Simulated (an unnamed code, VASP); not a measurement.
## Cross-check of Zn3SbN3 between VASP and the unnamed code

Wanted: the spread between two codes on one cell, functional and k mesh. The cell is taken from a series of runs on this material, whose earlier steps may have relaxed, scaled, displaced or heated it; both programs get it as it stands.

Main program and level: unnamed code; plane waves, with VASP 6.6.1 beside it; PBE, LDA and PBEsol.

**1. The starting structure**

It takes space group Cm (No. 8, monoclinic). The conventional cell has a = 6.788 Å, b = 6.566 Å, c = 5.577 Å, α = 90.00°, β = 125.21°, γ = 90.00°. Zn has 3 N at 1.95 to 1.96 Å nearest. Nearest to Zn lie 3 N at 1.97 to 2.00 Å. Nearest to Sb lie 3 N at 2.04 to 2.06 Å. Nearest to N lie 3 Zn at 1.96 to 2.00 Å and 1 Sb at 2.06 Å. N has 3 Zn at 1.95 to 1.97 Å and 1 Sb at 2.04 Å nearest. Farther neighbours and most contacts between anions are not listed.

Coordinates:

```cif
data_structure
_symmetry_space_group_name_H-M 'P 1'
_symmetry_Int_Tables_number 1
_cell_length_a 4.7221
_cell_length_b 4.7221
_cell_length_c 5.5766
_cell_angle_alpha 114.484
_cell_angle_beta 114.484
_cell_angle_gamma 88.101
_cell_volume 101.54
loop_
_atom_site_label
_atom_site_type_symbol
_atom_site_fract_x
_atom_site_fract_y
_atom_site_fract_z
_atom_site_occupancy
Zn1 Zn 0.64266 0.64266 0.11808 1
Zn2 Zn 0.75601 0.31486 0.51983 1
Zn3 Zn 0.31486 0.75601 0.51983 1
Sb4 Sb 0.06051 0.06051 0.00241 1
N5 N 0.41104 0.94206 0.29988 1
N6 N 0.94206 0.41104 0.29988 1
N7 N 0.69872 0.69872 0.81219 1
```

**2. The unnamed code: single point, PBE**

The unnamed code runs on its PAW soft_1 files.

A single point takes one fixed geometry, so differences don't come from the geometry; what else differs is listed under the comparison.

Input file input.yaml:

```yaml
crystal:
  lattice:
    - [3.3938895471, -3.283248115, 0.0]
    - [3.3938895471, 3.283248115, 0.0]
    - [-3.2155964401, 0.0, 4.5561292986]
  atoms:
    - { symbol: Zn, position: [0.64265811, 0.64265811, 0.11808447] }
    - { symbol: Zn, position: [0.75601403, 0.31486041, 0.51982585] }
    - { symbol: Zn, position: [0.31486041, 0.75601403, 0.51982585] }
    - { symbol: Sb, position: [0.06050886, 0.06050886, 0.00241463] }
    - { symbol: "N", position: [0.41103526, 0.94206134, 0.29988336] }
    - { symbol: "N", position: [0.94206134, 0.41103526, 0.29988336] }
    - { symbol: "N", position: [0.698722, 0.698722, 0.81219049] }
kpoints:
  mp_grid: { grid: [6, 6, 6] }
  band_path:
    path:
      - [[0.0, 0.0, 0.0], [0.0, 0.0, -0.5], [-0.35449978, 0.35449978, -0.5]]
      - [[0.35449978, 0.64550022, -0.5], [0.5, 0.5, -0.5], [0.0, 0.0, 0.0], [-0.5, 0.5, 0.0]]
      - [[0.0, 0.5, -0.5], [0.0, 0.0, 0.0], [0.0, 0.5, 0.0]]
    npoints: 10
hamiltonian:
  xc: pbe
  pseudopotentials: { kind: paw, paw: { folder: soft_1 } }
scf:
  occupations: { method: fermi_dirac, width: 0.02 }
  n_extra_bands: 6
output:
  eigenvalues: true
  forces: true
  stress: true
  write_density: true
  write_potential: true
  elf: true
  volumetric_format: npy
```

The run is started by

```console
dft run input.yaml --threads 2 --pin off --max-ram 92160MiB --backend cuda --events-out ev --progress --plain --runs-dir out --devices 1 --max-vram 13GiB
```

Numbers of over 12 decimals in the logs are rounded to 6 here.

The program printed:

```text
scf.n_extra_bands = 6 over 33 filled bands (N_el = 66.0): the run solves 39 bands
GPUs: using 1 of 1 available (devices: 1).
Engine: dft, x86_64-unknown-linux-gnu
Pseudopotentials: kind: paw
Pseudopotential: Zn, paw, valence charge 12, recommended cutoff 420 eV (normal), soft_1/Zn.paw
Pseudopotential: Sb, paw, valence charge 15, recommended cutoff 420 eV (normal), soft_1/Sb.paw
Pseudopotential: N, paw, valence charge 5, recommended cutoff 420 eV (normal), soft_1/N.paw
Functional definition: PBE
  parameter kappa = 0.804
  parameter beta = 0.066725
  exchange = pbe_x(kappa = kappa, mu = beta*pi^2/3)
  correlation = pbe_c(beta = beta)
device memory: the entry about to start is reckoned to put 3.1 GiB on a device that reports 42.9 GiB free (of which the cap on the GPU budget leaves the run 13.0 GiB)
GPU FFT provider: cuFFT
GPU libraries: cuBLAS 13.8.2, cuFFT 12.4.0, cuSOLVER 12.3.4
Crystal: 7 atoms, lattice volume = 101.538 Å³
Basis set: ecut = 420 eV, 1987 PW (Γ), exchange–correlation on 64×64×80 points (8 copies of the dense FFT grid, shifted against one another)
Bands: 39, of which v1, the nominal top of the filled ones, is band 33 counted from 1 (32 counted from 0)
Symmetry: 2 space group operations
Space group: Cm (ITA 8), of the structure as read, at distance tolerance 4.7e-5 Å
k-points: 68 of 216 (time reversal used)
Non-local potential: Zn, projectors of the file, l = 0: 2, l = 1: 2, l = 2: 3, l = 3: 1
Non-local potential: Sb, projectors of the file, l = 0: 2, l = 1: 2, l = 2: 2, l = 3: 1
Non-local potential: N, projectors of the file, l = 0: 2, l = 1: 2, l = 2: 1
PAW form: soft (Blöchl's): semilocal exchange-correlation on the pseudo side does not see the compensation charge
PAW one-centre angular grid: Zn, 590 points (default); XC on 64 Gauss nodes
PAW one-centre angular grid: Sb, 590 points (default); XC on 64 Gauss nodes
PAW one-centre angular grid: N, 110 points (default); XC on 64 Gauss nodes
Initial density: superposition of atomic densities (chi_scale 0.1, normalization cell, long waves kept (reshape's long-wave potential 0.03 eV rms))
Initial wavefunctions: pseudopotential atomic-orbital guess
GPU buffer pool allocated for 40960 grid points (all kernels)
GPU transforms: local potential and band sums: pruned to the plane-wave sphere, on 32×32×40
Functional: x = pbe(κ = 0.804, μ = 0.219515), c = pbe(β = 0.066725)
SCF iter   1: F=—  HF=-17594.624428 eV  |F-HF|=—  |Δ(HF+E_count)|=         —  Δρ=7.69e-2  dr2=7.42e0  ethr=3.10e-3  ⟨swp⟩=7.0  Hψ=12060  notcnv=0
preconditioner: auto → Resta (q_TF=auto, 2.539 Å⁻¹)  ε∞=5.5  [insulator: Δε(μ)=2.083 eV  Ē_g=14.129 eV  σ=0.020 eV  W_gap=1.00  n_scr=30 (ndim 8)  ℏωp=29.9 eV  f_vac=0.006  D(μ)=0.00/eV (n_scr^D=0)  ε∞_Penn≈5.5]
SCF iter   2: F=—  HF=-17592.880944 eV  |F-HF|=—  |Δ(HF+E_count)|=    1.74e0  Δρ=2.90e-2  dr2=5.37e-1  ethr=3.10e-3  ⟨swp⟩=3.0  Hψ=5671  notcnv=0  defer=136
SCF iter   3: F=—  HF=-17592.782515 eV  |F-HF|=—  |Δ(HF+E_count)|=   9.84e-2  Δρ=1.59e-2  dr2=1.86e-1  ethr=8.13e-4  ⟨swp⟩=3.0  Hψ=4690  notcnv=0  defer=136
SCF iter   4: F=—  HF=-17592.775563 eV  |F-HF|=—  |Δ(HF+E_count)|=   6.95e-3  Δρ=7.98e-3  dr2=3.14e-2  ethr=2.81e-4  ⟨swp⟩=2.9  Hψ=4501  notcnv=0  defer=136
SCF iter   5: F=—  HF=-17592.767536 eV  |F-HF|=—  |Δ(HF+E_count)|=   8.03e-3  Δρ=1.63e-3  dr2=2.45e-3  ethr=4.76e-5  ⟨swp⟩=3.0  Hψ=5188  notcnv=0  defer=114
SCF iter   6: F=—  HF=-17592.768836 eV  |F-HF|=—  |Δ(HF+E_count)|=   1.30e-3  Δρ=3.27e-4  dr2=1.27e-4  ethr=3.71e-6  ⟨swp⟩=2.0  Hψ=4690  notcnv=0  defer=114
SCF iter   7: F=—  HF=-17592.768889 eV  |F-HF|=—  |Δ(HF+E_count)|=   5.36e-5  Δρ=1.48e-4  dr2=2.86e-5  ethr=1.93e-7  ⟨swp⟩=2.0  Hψ=4770  notcnv=0  defer=114
SCF iter   8: F=—  HF=-17592.769137 eV  |F-HF|=—  |Δ(HF+E_count)|=   2.48e-4  Δρ=5.36e-5  dr2=2.37e-6  ethr=4.34e-8  ⟨swp⟩=2.0  Hψ=4797  notcnv=0  defer=114
SCF iter   9: F=—  HF=-17592.769138 eV  |F-HF|=—  |Δ(HF+E_count)|=   8.26e-7  Δρ=3.86e-5  dr2=9.21e-7  ethr=3.59e-9  ⟨swp⟩=2.0  Hψ=4782  notcnv=0  defer=114
SCF iter  10: F=—  HF=-17592.769138 eV  |F-HF|=—  |Δ(HF+E_count)|=   3.77e-8  Δρ=1.71e-5  dr2=2.33e-7  ethr=1.40e-9  ⟨swp⟩=2.0  Hψ=4223  notcnv=0  defer=114
SCF iter  11: F=-17592.769138 eV  HF=-17592.769138 eV  |F-HF|=1.08e-8  |Δ(HF+E_count)|=   3.44e-8  Δρ=3.85e-6  dr2=2.30e-8  ethr=1.52e-10  ⟨swp⟩=17.2  Hψ=27193  notcnv=0
SCF 1 converged in 11 iterations: F = -17592.769138 eV  dr2 = 2.30e-8
  greatest PAW one-centre occupation: 0.996 electrons in one spin orbital (limit 2), on the Sb atom at site 3 (counted from 0), in its partial waves of l = 2
device memory: the entry about to start is reckoned to put 1.3 GiB on a device that reports 37.5 GiB free (of which the cap on the GPU budget leaves the run 13.0 GiB)
NSCF: frozen V_eff on 73 k-points
SCF converged after 11 iterations
Free energy (F): -17592.769138 eV
Harris-Foulkes:  -17592.769138 eV  (|F-HF|=1.08e-8)
Internal energy: -17592.769138 eV  (E = F + TS)
E sigma→0 (E₀):  -17592.769138 eV
Fermi energy:    9.239373 eV
--- Per-component energies (eV) ---
  E_band       = -45.615375
  E_kinetic    = 987.509849
  E_local      = -8043.357145  (includes V_loc(G=0)·N_el)
  E_nonlocal   = 2958.263246
  E_hartree    = 3098.804669
  E_xc         = -510.365879
  E_vxc        = -467.214199  (∫ρ·V_xc dr)
  E_paw        = -10621.597132  (= ΣΔE_a)
  E_vpaw       = -1678.427090  (= ΣTr[D̂ρ^β])
  E_aug_tail   = 0.002015  (compensation charges beyond the density's cutoff)
  E_ewald      = -5462.028759
  E_smearing   = -0.000000  (= −TS)
  E_closure    = 0.000000  (closes the sum)
  Σ components = -17592.769138   (vs F -17592.769138, Δ=0.00e0)
--- Forces (eV/Å), atoms counted from 1 ---
  atom   1  Zn    -0.07015483     0.00000000    -0.02173976
  atom   2  Zn    -0.00071996    -0.08685655     0.03846664
  atom   3  Zn    -0.00071996     0.08685655     0.03846664
  atom   4  Sb     0.26028314     0.00000000    -0.18769966
  atom   5  N     -0.03383366    -0.06218280     0.08182590
  atom   6  N     -0.03383366     0.06218280     0.08182590
  atom   7  N     -0.12097026     0.00000000    -0.03116226
  max |Σ_I F_I| component: 5.08e-5 eV/Å
--- Stress (GPa, compression-positive) ---
        3.643174       0.000000       0.009738
        0.000000       3.456785       0.000000
        0.009738       0.000000       3.456323
  P = ⅓ Tr σ = 3.5188 GPa (35.188 kbar)
--- Band table (eV; the first three rows and the last of 68) ---
  k-point 0: bands = [... 29 lower, 5.9502, 7.2888, 7.6404, 7.9770, 10.8624, 11.8000, 12.5907, 12.9970, ... 2 higher]
  k-point 1: bands = [... 29 lower, 6.2224, 7.3585, 7.6395, 8.1707, 10.2846, 12.1852, 12.2636, 12.9919, ... 2 higher]
  k-point 2: bands = [... 29 lower, 6.7059, 7.2932, 7.5506, 8.4261, 9.9590, 11.5733, 12.0199, 13.2719, ... 2 higher]
  k-point 67: bands = [... 29 lower, 7.2658, 7.4229, 7.9655, 8.4078, 11.7636, 12.5637, 13.1681, 13.3224, ... 2 higher]
```

It took 7.9 s on 1 × NVIDIA H100 80GB HBM3 (shared by up to 6 runs) with 2 threads of AMD EPYC 7R13 (Zen 3), shared host; peak memory 1 GiB.

**3. VASP: single point, PBE**

The same cell, functional, mesh and smearing now go to VASP, with its own data sets.

Lines of VASP's logs that name or quote its potential files are left out.

Input file INCAR:

```
SYSTEM = Zn3SbN3
PREC = Accurate
ENCUT = 600
EDIFF = 1E-06
NELM = 120
ISMEAR = -1
SIGMA = 0.02
LREAL = .FALSE.
ALGO = Normal
GGA = PE
NBANDS = 35
LORBIT = 11
LWAVE = .FALSE.
LCHARG = .FALSE.
ISIF = 2
LASPH = .TRUE.
GGA_COMPAT = .FALSE.
EFERMI = MIDGAP
KPAR = 2
```

Input file POSCAR:

```
Zn3SbN3
1.0
    3.3938895471     -3.2832481150      0.0000000000
    3.3938895471      3.2832481150      0.0000000000
   -3.2155964401      0.0000000000      4.5561292986
Zn Sb N
3 1 3
Direct
    0.6426581100      0.6426581100      0.1180844700
    0.7560140300      0.3148604100      0.5198258500
    0.3148604100      0.7560140300      0.5198258500
    0.0605088600      0.0605088600      0.0024146300
    0.4110352600      0.9420613400      0.2998833600
    0.9420613400      0.4110352600      0.2998833600
    0.6987220000      0.6987220000      0.8121904900
```

Input file KPOINTS:

```
Automatic mesh
0
Gamma
6 6 6
0 0 0
```

PAW data sets: Zn, Sb and N (PBE family, release 64).

The run is started by

```console
mpirun -np 2 vasp_std
```

The program printed:

```text
[banner, memory and clock lines left out]
running    2 mpi-ranks, on    1 nodes
 distrk:  each k-point on    1 cores,    2 groups
 distr:  one band on    1 cores,    1 groups

 POSCAR found type information on POSCAR ZnSbN
 POSCAR found :  3 types and       7 ions
 LDA part: xc-table for (Slater+PW92), standard interpolation
 POSCAR, INCAR and KPOINTS ok, starting setup
 FFT: planning ... GRIDC
 FFT: planning ... GRID_SOFT
 FFT: planning ... GRID
 WAVECAR not read
 entering main loop
       N       E                     dE             d eps       ncg     rms          rms(c)
DAV:   1     0.495530313032E+03    0.49553E+03   -0.28711E+04  4760   0.223E+03
DAV:   2     0.334175656496E+02   -0.46211E+03   -0.44684E+03  4968   0.479E+02
DAV:   3    -0.353480457003E+02   -0.68766E+02   -0.67182E+02  5338   0.171E+02
DAV:   4    -0.389964487144E+02   -0.36484E+01   -0.36258E+01  5484   0.403E+01
DAV:   5    -0.390535703350E+02   -0.57122E-01   -0.57042E-01  5690   0.532E+00    0.193E+01
DAV:   6    -0.310234551770E+02    0.80301E+01   -0.29070E+01  8464   0.869E+01    0.103E+01
DAV:   7    -0.318360682552E+02   -0.81261E+00   -0.95922E+00  5103   0.235E+01    0.650E+00
DAV:   8    -0.317618440888E+02    0.74224E-01   -0.20068E+00  6729   0.864E+00    0.292E+00
DAV:   9    -0.316593128252E+02    0.10253E+00   -0.42156E-01  6482   0.665E+00    0.664E-01
DAV:  10    -0.316636515407E+02   -0.43387E-02   -0.88702E-02  5221   0.165E+00    0.297E-01
DAV:  11    -0.316642811039E+02   -0.62956E-03   -0.24237E-03  5793   0.464E-01    0.110E-01
DAV:  12    -0.316640890159E+02    0.19209E-03   -0.80179E-04  6653   0.277E-01    0.289E-02
DAV:  13    -0.316641116342E+02   -0.22618E-04   -0.23156E-04  5158   0.873E-02    0.328E-02
DAV:  14    -0.316641122321E+02   -0.59791E-06   -0.17625E-05  5706   0.496E-02    0.141E-02
DAV:  15    -0.316641107276E+02    0.15046E-05   -0.57010E-06  5114   0.376E-02    0.647E-03
DAV:  16    -0.316641104148E+02    0.31280E-06   -0.23472E-06  3631   0.183E-02
   1 F= -.31664110E+02 E0= -.31664110E+02  d E =-.482541E-17
```

Parts of OUTCAR (step 3):

```text
ion  position               nearest neighbor table
   1  0.643  0.643  0.118-   7 1.95   6 1.96   5 1.96   2 2.93   3 2.93   4 3.25   4 3.33   4 3.33

  LATTYP: Found a base centered monoclinic cell.
 ALAT       =     6.7877790942
 B/A-ratio  =     0.9673998135
 C/A-ratio  =     0.8215635177
 COS(beta)  =    -0.5766239722

 Subroutine GETGRP returns: Found  2 space group operations
 (whereof  2 operations were pure point group operations)

The static configuration has the point symmetry C_1h.

 Found     68 irreducible k-points:

   k-points           NKPTS =     68   k-points in BZ     NKDIM =     68   number of bands    NBANDS=     35

   dimension x,y,z NGX =    40 NGY =   40 NGZ =   48
   dimension x,y,z NGXF=    80 NGYF=   80 NGZF=   96

   ENCUT  =  600.0 eV  44.10 Ry    6.64 a.u.   9.43  9.43 11.14*2*pi/ulx,y,z

   NELECT =      56.0000    total number of electrons

 k-points in reciprocal lattice and weights: Automatic mesh
   0.00000000  0.00000000  0.00000000       0.005
   0.16666667 -0.00000000  0.00000000       0.019
   0.33333333  0.00000000 -0.00000000       0.019
   0.50000000  0.00000000 -0.00000000       0.009
   0.16666667  0.16666667  0.00000000       0.009
   0.33333333  0.16666667 -0.00000000       0.019
   0.50000000  0.16666667 -0.00000000       0.019
  -0.33333333  0.16666667  0.00000000       0.019
  -0.16666667  0.16666667  0.00000000       0.009
[...]
-0.33333333  0.33333333  0.50000000       0.009
   0.50000000  0.50000000  0.50000000       0.005

 average (electrostatic) potential at core
       1 -34.7456       2 -34.7711       3 -34.7711       4 -88.9908       5 -64.3365
       6 -64.3365       7 -64.2450

 E-fermi :   4.1540

 k-point     1 :       0.0000    0.0000    0.0000
  band No.  band energies     occupation
    ...
     24       0.2158      2.00000
     25       0.8743      2.00000
     26       2.2083      2.00000
     27       2.5581      2.00000
     28       2.8957      2.00000
     29       5.7852      0.00000
     30       6.7288      0.00000
     31       7.5117      0.00000
     32       7.9204      0.00000
     33       8.7948      0.00000
    ...

 k-point     2 :       0.1667   -0.0000    0.0000
  band No.  band energies     occupation
    ...
     24       0.5131      2.00000
     25       1.1551      2.00000
     26       2.0992      2.00000
     27       2.4512      2.00000
     28       3.1167      2.00000
     29       5.8816      0.00000
     30       6.7622      0.00000
     31       7.2136      0.00000
     32       7.6511      0.00000
     33       9.6474      0.00000
    ...

 k-point     3 :       0.3333    0.0000   -0.0000
  band No.  band energies     occupation
    ...
     24       0.7969      2.00000
     25       1.3445      2.00000
     26       1.9270      2.00000
     27       2.4552      2.00000
     28       3.2990      2.00000
     29       5.8011      0.00000
     30       6.6435      0.00000
     31       7.1189      0.00000
     32       8.4138      0.00000
     33       9.6203      0.00000
    ...

  Total        2.6119287      2.4145822      2.4351521      0.0000000      0.0000000     -0.0375567
  in kB       41.2139708     38.1000143     38.4245887      0.0000000      0.0000000     -0.5926121
  external PRESSURE =      39.2461913 kB  Pullay stress =       0.0000000 kB

  energy-cutoff  :      600.00
  volume of cell :      101.54
      direct lattice vectors                 reciprocal lattice vectors
     3.393889547 -3.283248115  0.000000000     0.147323592 -0.152288217  0.103977124
     3.393889547  3.283248115  0.000000000     0.147323592  0.152288217  0.103977124
    -3.215596440  0.000000000  4.556129299     0.000000000  0.000000000  0.219484552

 POSITION                                       TOTAL-FORCE (eV/Angst)
 -----------------------------------------------------------------------------------
      3.98251      0.00000      0.53801        -0.086012      0.000000     -0.036012
      1.96288     -1.44842      2.36839        -0.005885     -0.108270      0.051401
      1.96288      1.44842      2.36839        -0.005885      0.108270      0.051401
      0.40296      0.00000      0.01100         0.333450      0.000000     -0.232721
      3.62796      1.74349      1.36631        -0.048978     -0.046514      0.093527
      3.62796     -1.74349      1.36631        -0.048978      0.046514      0.093527
      2.13109      0.00000      3.70044        -0.137711      0.000000     -0.021125
 -----------------------------------------------------------------------------------
    total drift:                               -0.000954      0.000000      0.002195

  FREE ENERGIE OF THE ION-ELECTRON SYSTEM (eV)
  ---------------------------------------------------
  free  energy   TOTEN  =       -31.6641104148 eV

  energy  without entropy=      -31.6641104148  energy(sigma->0) =      -31.66411041

 total charge
# of ion       s       p       d       tot
------------------------------------------
    1        0.564   0.541   9.829  10.934
    2        0.550   0.520   9.826  10.896
    3        0.550   0.520   9.826  10.896
    4        1.128   1.157   0.125   2.409
    5        1.237   2.435   0.000   3.672
    6        1.237   2.435   0.000   3.672
    7        1.237   2.452   0.000   3.689
--------------------------------------------------
tot          6.505  10.060  29.605  46.170

[... 3 further parts left out ...]
```

The run ends at a pressure of 3.92 GPa, with forces up to 0.41 eV/Å.

**4. Comparison**

Known differences besides the potentials themselves: the data sets hold 66 valence electrons in the unnamed code (on its PAW soft_1 files) and 56 in VASP; the cutoff is 420 eV in the unnamed code and 600 eV in VASP. Total energies have different zeros and are not compared.

The two programs side by side:

```
              quantity  unnamed  VASP  difference
        pressure (GPa)    3.52   3.92       -0.41
gap on the k mesh (eV)   1.461  1.464      -0.003
```

Forces (eV/Å; atoms numbered as in POSCAR):

```
atom        unnamed x, y, z           VASP x, y, z
 Zn1  -0.070, 0.000, -0.022  -0.086, 0.000, -0.036
 Zn2  -0.001, -0.087, 0.038  -0.006, -0.108, 0.051
 Zn3   -0.001, 0.087, 0.038   -0.006, 0.108, 0.051
 Sb4   0.260, 0.000, -0.188   0.333, 0.000, -0.233
  N5  -0.034, -0.062, 0.082  -0.049, -0.047, 0.094
  N6   -0.034, 0.062, 0.082   -0.049, 0.047, 0.094
  N7  -0.121, 0.000, -0.031  -0.138, 0.000, -0.021
```

The forces differ by 23 meV/Å r.m.s., which is 20.8 % of the r.m.s. force of 0.109 eV/Å (both taken over all components). A gap on the mesh is an upper bound, since the band edges may lie between its points.

**5. Further runs**

Further runs change the set-up of one program: the unnamed code's method, potentials or start, or VASP's data sets, cutoff or form of LDA. The table gives the unnamed code less VASP for each quantity, since a change that brings one quantity closer may part another.

```
                                      run  r.m.s. force difference (meV/Å)  pressure (GPa)  gap on the k mesh (eV)
                                 as above                               23           -0.41                 -0.0030
VASP with the data sets Zn, Sb_d_GW and N                               18           -0.32                 -0.0079
```

[end of part 1 of 2]

[Lines on the potential files, build, host, timing and source positions are cut from VASP's logs without a mark.]

[Logs are printed without paths, hosts, clocks, repeated set-up lines and the standing remarks that a program may print on its own settings, such as how far it seeks lower states.]

[Hosts, paths, dates, database ids (printed as entryN), source tags and the programs' standing remarks are cut or masked in the printed files.]

[VASP runs that did not converge can be left out without a line of their own.]
